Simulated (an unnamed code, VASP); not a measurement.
## Cross-check of PbC2 between VASP and the unnamed code

Wanted: the spread between two codes on one cell, functional and k mesh. The cell is invented: As first built, before any earlier steps moved the atoms (in the runner's words): it takes the CaC2 structure with some of its atoms replaced by other elements, volume scaled by an estimate. It may not be a known or stable phase. The cell is taken from a series of VASP runs on this material, whose earlier steps may have relaxed, scaled or displaced it; both programs get it as it stands.

Main program and level: unnamed code; plane waves, with VASP 6.6.1 beside it; band structure at r2SCAN-EpsX with an exact-exchange share of 0.14.

**1. The starting structure**

Symmetry: I4/mmm, No. 139, tetragonal system. The conventional cell has a = 4.128 Å, b = 4.128 Å, c = 6.755 Å, α = 90.00°, β = 90.00°, γ = 90.00°. Nearest to Pb lie 2 C at 2.74 Å. Nearest to C lie 1 C at 1.27 Å and 1 Pb at 2.74 Å. As first built, before any earlier steps moved the atoms (in the runner's words): sites of the CaC2 structure (space group 139) filled with other elements, volume scaled by an estimate. Farther neighbours are not listed.

Structure file:

```cif
data_structure
_symmetry_space_group_name_H-M 'I4/mmm'
_symmetry_Int_Tables_number 139
_cell_length_a 4.1284
_cell_length_b 4.1284
_cell_length_c 6.7546
_cell_angle_alpha 90.000
_cell_angle_beta 90.000
_cell_angle_gamma 90.000
_cell_volume 115.12
loop_
_atom_site_label
_atom_site_type_symbol
_atom_site_symmetry_multiplicity
_atom_site_Wyckoff_symbol
_atom_site_fract_x
_atom_site_fract_y
_atom_site_fract_z
_atom_site_occupancy
Pb1 Pb 2 a 0.00000 0.00000 0.00000 1
C1 C 4 e 0.50000 0.50000 0.09404 1
```

**2. The unnamed code: band structure, r2SCAN-EpsX with an exact-exchange share of 0.14**

The unnamed code runs on its default PAW (the set named soft_2) files.

The same path points are solved in both programs, so levels can be compared one by one.

Contents of input.yaml:

```yaml
crystal:
  lattice:
    - [-2.0641848795, 2.0641848795, 3.3773085415]
    - [2.0641848795, -2.0641848795, 3.3773085415]
    - [2.0641848795, 2.0641848795, -3.3773085415]
  atoms:
    - { symbol: Pb, position: [0.0, 0.0, 0.0] }
    - { symbol: C, position: [0.5940435273, 0.5940435273, 0.0] }
    - { symbol: C, position: [0.4059564727, 0.4059564727, 0.0] }
hamiltonian:
  xc: { exchange: r2scan, correlation: r2scan, exx: { coeff: 0.14 } }
  pseudopotentials: { kind: paw }
kpoints:
  mp_grid: { grid: [5, 5, 5] }
  band_path:
    path:
      - [0.0, 0.0, 0.0]
      - [0.0, 0.0, 0.5]
      - [-0.18678, 0.18678, 0.5]
      - [-0.34339, 0.34339, 0.34339]
      - [-0.13736, 0.13736, 0.13736]
      - [0.0, 0.0, 0.0]
      - [0.5, 0.5, -0.5]
      - [0.34339, 0.65661, -0.34339]
      - [0.0, 0.5, 0.0]
      - [0.25, 0.25, 0.25]
      - [0.5, 0.5, -0.18678]
      - [0.5, 0.5, -0.5]
      - [0.25, 0.25, 0.25]
    npoints: 1
scf:
  occupations: { method: gaussian, width: 0.02 }
  n_extra_bands: 7
output:
  forces: true
  stress: true
  eigenvalues: true
  write_density: true
  write_potential: true
  elf: true
  volumetric_format: npy
```

On the command line:

```console
dft run input.yaml --threads 4 --pin off --max-ram 9216MiB --backend cpu --events-out ev --progress --plain --runs-dir out
```

Numbers of over 12 decimals in the logs are rounded to 6 here.

The program printed:

```text
Warning: output.stress: scf.convergence.dr2_threshold = 1e-7 eV (the SCF's general default) is looser than the 3e-10 eV advised for a printed stress (1e-10 eV for each atom of the cell: 3). What an SCF threshold leaves in a stress goes as its square root, and in the free energy as the threshold itself, and one threshold admits the most on a small cell: [figures from the program's tests cut] Set scf.convergence.dr2_threshold to 3e-10 eV or tighter. The threshold is an SCF's pass mark: one that does not reach it within its budget of iterations ends unconverged, or closes short of it on a stop that the run arms, and scf.convergence.dr2_threshold's page says what that costs each kind of run
Warning: output.stress: scf.exx.energy_threshold = 1e-6 eV is looser than the 3e-8 eV advised for a stress under a hybrid functional (1e-8 eV for each atom of the cell: 3). Every SCF of the exchange loop can meet its threshold on dr2 while the loop round them stops early: no threshold on dr2 bounds what that leaves in the stress. Set scf.exx.energy_threshold to 3e-8 eV or tighter. The threshold is the loop's pass mark: a loop that does not reach it within its budget of cycles ends unconverged, and scf.exx.energy_threshold's page has the law
scf.n_extra_bands = 7 over 11 filled bands (N_el = 22.0): the run solves 18 bands
Engine: dft, x86_64-unknown-linux-gnu
Pseudopotentials: kind: paw
Pseudopotential: Pb, paw, valence charge 14, recommended cutoff 500 eV (meta_gga), Pb.paw
Pseudopotential: C, paw, valence charge 4, recommended cutoff 500 eV (meta_gga), C.paw
Functional definition: unnamed
  parameter a_1 = 0.14
  exchange = (1 - a_1)*r2scan_x + a_1*exact_x
  correlation = r2scan_c
Crystal: 3 atoms, lattice volume = 57.561 Å³
Basis set: ecut = 500 eV, 1477 PW (Γ), exchange–correlation on 144×144×144 points (64 copies of the dense FFT grid, shifted against one another)
Bands: 18, of which v1, the nominal top of the filled ones, is band 11 counted from 1 (10 counted from 0)
Symmetry: 16 space group operations
Space group: I4/mmm (ITA 139), of the structure as read, at distance tolerance 3.9e-5 Å
k-points: 18 of 125
Non-local potential: Pb, projectors of the file, l = 0: 2, l = 1: 2, l = 2: 2, l = 3: 2
Non-local potential: C, projectors of the file, l = 0: 2, l = 1: 2, l = 2: 1
PAW form: soft (Blöchl's): semilocal exchange-correlation on the pseudo side does not see the compensation charge
PAW frozen core: Pb, regenerated for the run's functional, and the local potential with it (the file was generated under x = pbe(κ = 0.804, μ = 0.219515), c = pbe(β = 0.066725))
PAW frozen core: C, regenerated for the run's functional, and the local potential with it (the file was generated under x = pbe(κ = 0.804, μ = 0.219515), c = pbe(β = 0.066725))
PAW one-centre angular grid: Pb, 590 points (default); XC on 160 Gauss nodes
PAW one-centre angular grid: C, 302 points (default); XC on 239 of its mesh's 2573 points in the sphere
Initial density: superposition of atomic densities (neutral atoms: chi_scale 0, normalization atom), corrected by the library's trained network
Initial wavefunctions: pseudopotential atomic-orbital guess
Functional: x = r2scan, c = r2scan; τ floored in thin density (d = 2e-4 eV/Å³), warm-up for x = 0.86 r2scan + 0.14 exact, c = r2scan; τ floored in thin density (d = 2e-4 eV/Å³)
SCF iter   1: F=—  HF=-12420.644150 eV  |F-HF|=—  |Δ(HF+E_count)|=         —  Δρ=6.23e-3  dr2=1.08e-2  dr2_τ=2.56e-1  ethr=1.77e-3  ⟨swp⟩=11.3  Hψ=1565  notcnv=0
preconditioner: auto → none  [insulator: Δε(μ)=2.447 eV  Ē_g=17.488 eV  σ=0.020 eV  W_gap=1.00  n_scr=14 (ndim 8)  ℏωp=23.0 eV  f_vac=0.007  D(μ)=0.00/eV (n_scr^D=0)]
SCF iter   2: F=—  HF=-12420.646413 eV  |F-HF|=—  |Δ(HF+E_count)|=   2.26e-3  Δρ=3.01e-3  dr2=1.87e-3  dr2_τ=1.19e-4  ethr=4.91e-5  ⟨swp⟩=4.7  Hψ=1008  notcnv=0  defer=6
iter 3 solved again at ethr=5.60e-7 eV; its pass at ethr=8.48e-6 eV (dr2=1.23e-4 eV) is discarded
SCF iter   3: F=-12420.644944 eV  HF=-12420.645039 eV  |F-HF|=9.45e-5  |Δ(HF+E_count)|=   1.37e-3  Δρ=7.75e-4  dr2=1.28e-4  dr2_τ=1.18e-5  ethr=5.60e-7  ⟨swp⟩=3.3  Hψ=1254  notcnv=0  defer=1
SCF 1 stopped early in 3 iterations: F = -12420.644944 eV  dr2 = 1.28e-4
  greatest PAW one-centre occupation: 0.982 electrons in one spin orbital (limit 2), on the Pb atom at site 0 (counted from 0), in its partial waves of l = 2
Initial density: handed on by an earlier stage of this run
Initial wavefunctions: those handed on with the density
Functional: x = 0.86 r2scan + 0.14 exact, c = r2scan; τ floored in thin density (d = 2e-4 eV/Å³)
Frozen-core exchange: fock
SCF iter   1: F=—  HF=-12418.924798 eV  |F-HF|=—  |Δ(HF+E_count)|=         —  Δρ=2.64e-3  dr2=2.18e-3  dr2_τ=8.57e-5  ethr=5.80e-6  ⟨swp⟩=5.7  Hψ=1435  notcnv=0
preconditioner: auto → none  [insulator: Δε(μ)=3.183 eV  Ē_g=18.876 eV  σ=0.020 eV  W_gap=1.00  n_scr=14 (ndim 8)  ℏωp=23.0 eV  f_vac=0.009  D(μ)=0.00/eV (n_scr^D=0)]
SCF iter   2: F=—  HF=-12418.924506 eV  |F-HF|=—  |Δ(HF+E_count)|=   2.92e-4  Δρ=5.82e-4  dr2=2.00e-4  dr2_τ=1.09e-5  ethr=5.80e-6  ⟨swp⟩=3.0  Hψ=726  notcnv=0
SCF iter   3: F=—  HF=-12418.925654 eV  |F-HF|=—  |Δ(HF+E_count)|=   1.15e-3  Δρ=3.17e-4  dr2=3.82e-5  dr2_τ=8.46e-7  ethr=5.13e-7  ⟨swp⟩=4.1  Hψ=787  notcnv=0
SCF iter   4: F=—  HF=-12418.925655 eV  |F-HF|=—  |Δ(HF+E_count)|=   1.48e-6  Δρ=6.81e-5  dr2=3.22e-6  dr2_τ=3.49e-7  ethr=1.66e-7  ⟨swp⟩=2.7  Hψ=557  notcnv=0
SCF iter   5: F=—  HF=-12418.925667 eV  |F-HF|=—  |Δ(HF+E_count)|=   1.17e-5  Δρ=4.97e-5  dr2=1.15e-6  dr2_τ=7.93e-8  ethr=9.15e-9  ⟨swp⟩=4.1  Hψ=845  notcnv=0
SCF iter   6: F=-12418.925667 eV  HF=-12418.925667 eV  |F-HF|=1.90e-9  |Δ(HF+E_count)|=   1.23e-7  Δρ=7.73e-6  dr2=7.58e-8  dr2_τ=1.13e-9  ethr=4.97e-9  ⟨swp⟩=3.0  Hψ=602  notcnv=0
SCF 2 converged in 6 iterations: F = -12418.925667 eV  dr2 = 7.58e-8
  Residual-converged pass: ⟨swp⟩=3.9  Hψ=759  notcnv=0  max |occ|·‖R‖ = 6.4e-6 eV (tolerance 6.7e-6 eV)  dr2=7.61e-8  dr2_τ=1.37e-9  dr2_onsite=3.57e-9  max |Δocc| = 0.0e0
  greatest PAW one-centre occupation: 0.983 electrons in one spin orbital (limit 2), on the Pb atom at site 0 (counted from 0), in its partial waves of l = 2
hybrid outer 1: dexx = +1.074e-3 eV, tail = 6.50e-7 eV
Frozen-core exchange: fock
SCF iter   1: F=—  HF=-12418.925660 eV  |F-HF|=—  |Δ(HF+E_count)|=         —  Δρ=1.62e-5  dr2=9.47e-8  dr2_τ=5.61e-9  ethr=1.48e-8  ⟨swp⟩=5.9  Hψ=969  notcnv=0
preconditioner: auto → none  [insulator: Δε(μ)=3.190 eV  Ē_g=18.869 eV  σ=0.020 eV  W_gap=1.00  n_scr=14 (ndim 8)  ℏωp=23.0 eV  f_vac=0.009  D(μ)=0.00/eV (n_scr^D=0)]
SCF iter   2: F=—  HF=-12418.925660 eV  |F-HF|=—  |Δ(HF+E_count)|=   9.87e-9  Δρ=7.35e-6  dr2=1.14e-8  dr2_τ=4.86e-10  ethr=3.99e-10  ⟨swp⟩=3.0  Hψ=642  notcnv=0
SCF iter   3: F=—  HF=-12418.925660 eV  |F-HF|=—  |Δ(HF+E_count)|=   1.44e-8  Δρ=3.10e-6  dr2=4.94e-9  dr2_τ=3.21e-10  ethr=4.83e-11  ⟨swp⟩=4.1  Hψ=757  notcnv=0  defer=1
SCF iter   4: F=-12418.925660 eV  HF=-12418.925660 eV  |F-HF|=2.18e-10  |Δ(HF+E_count)|=   1.32e-9  Δρ=1.15e-6  dr2=6.06e-10  dr2_τ=4.12e-11  ethr=2.11e-11  ⟨swp⟩=3.5  Hψ=609  notcnv=0  defer=1
SCF 3 converged in 4 iterations: F = -12418.925660 eV  dr2 = 6.06e-10
  Residual-converged pass: ⟨swp⟩=3.7  Hψ=742  notcnv=0  max |occ|·‖R‖ = 5.1e-7 eV (tolerance 5.4e-7 eV)  dr2=6.25e-10  dr2_τ=4.53e-11  dr2_onsite=2.93e-11  max |Δocc| = 0.0e0
hybrid outer 2: dexx = +7.605e-9 eV, tail = 1.40e-9 eV, Δε = 7.27e-4 eV (about 3.95e-5 eV left of the loop's levels), ΔF = 3.63e-4 eV/Å (tail 1.10e-4)
NSCF: frozen V_eff on 13 k-points
hybrid SCF converged: 2 outer / 10 inner (+3 warm-up), last move |dexx| = 7.61e-9 eV, tail = 1.40e-9 eV
Stability not checked: this state was not tested for a lower state beside it, because the functional holds exact exchange (a hybrid, or Hartree-Fock), whose exchange loop this test does not read (fock_operator; see scf.lower_state_search)
Free energy (F): -12418.925660 eV
Frozen-core exchange: fock
Harris-Foulkes:  -12418.925660 eV  (|F-HF|=2.18e-10)
Internal energy: -12418.925660 eV  (E = F + TS)
E sigma→0 (E₀):  -12418.925660 eV
Fermi energy:    7.228259 eV
--- Per-component energies (eV) ---
  E_band       = -120.923994
  E_kinetic    = 454.049183
  E_local      = -1395.207780  (includes V_loc(G=0)·N_el)
  E_nonlocal   = 405.608091
  E_hartree    = 519.271585
  E_xc         = -262.352330
  E_vxc        = -235.615426  (∫ρ·V_xc dr)
  E_exx        = -31.978950  (= α·E_x^exact, valence–valence)
  E_paw        = -10634.745490  (= ΣΔE_a)
  E_vpaw       = -338.626793  (= ΣTr[D̂ρ^β])
  E_aug_tail   = 0.000024  (compensation charges beyond the density's cutoff)
  E_vtau       = 14.283380  (kinetic-family band-sum trace: ∫τ·v_τ [+ j·A + Jᵃ·Aᵃ] dr)
  E_ewald      = -1474.466534
  E_core_change = 0.896541  (= ΣΔE_core)
  E_smearing   = -0.000000  (= −TS)
  E_closure    = 0.000000  (closes the sum)
  Σ components = -12418.925660   (vs F -12418.925660, Δ=-1.82e-12)
--- Forces (eV/Å), atoms counted from 1 ---
  atom   1  Pb    -0.00000000     0.00000000     0.00000000
  atom   2  C      0.00000000     0.00000000    -1.07059101
  atom   3  C     -0.00000000     0.00000000     1.07059101
  max |Σ_I F_I| component: 2.22e-16 eV/Å
--- Stress (GPa, compression-positive) ---
       -1.014366       0.000000      -0.000000
        0.000000      -1.014366      -0.000000
       -0.000000      -0.000000      -4.661189
  P = ⅓ Tr σ = -2.2300 GPa (-22.300 kbar)
--- Band table (eV; the first three rows and the last of 18) ---
  k-point 0: bands = [... 7 lower, 1.3742, 3.2228, 3.2228, 5.5549, 10.7560, 10.8981, 10.8981, 12.5602, ... 3 higher]
  k-point 1: bands = [... 7 lower, 1.0267, 2.8525, 3.8072, 5.5243, 9.9768, 9.9793, 10.0350, 11.8537, ... 3 higher]
  k-point 2: bands = [... 7 lower, 0.4579, 1.7032, 2.2460, 5.0531, 9.1272, 11.1878, 11.4792, 11.8692, ... 3 higher]
  k-point 17: bands = [... 7 lower, -0.9446, 2.6407, 3.0164, 4.7176, 11.0859, 11.1738, 12.0838, 12.9392, ... 3 higher]
```

Elapsed: 32 s, on 4 threads of Intel Xeon 6975P-C (Granite Rapids), shared host; peak memory 1.5 GiB; 1.9 min of CPU time.

In the SCF lines HF is the Harris–Foulkes energy and dr2 the Hartree energy of the density residual, in eV; the loop may stop once dr2 is under the threshold and the program's other checks hold. Hψ counts applications of the Hamiltonian.

(Continued in part 2 of 2.)

[Lines on the potential files, build, host, timing and source positions are cut from VASP's logs without a mark.]

[Logs are printed without paths, hosts, clocks, repeated set-up lines and the standing remarks that a program may print on its own settings, such as how far it seeks lower states.]

[Hosts, paths, dates, database ids (printed as entryN), source tags and the programs' standing remarks are cut or masked in the printed files.]
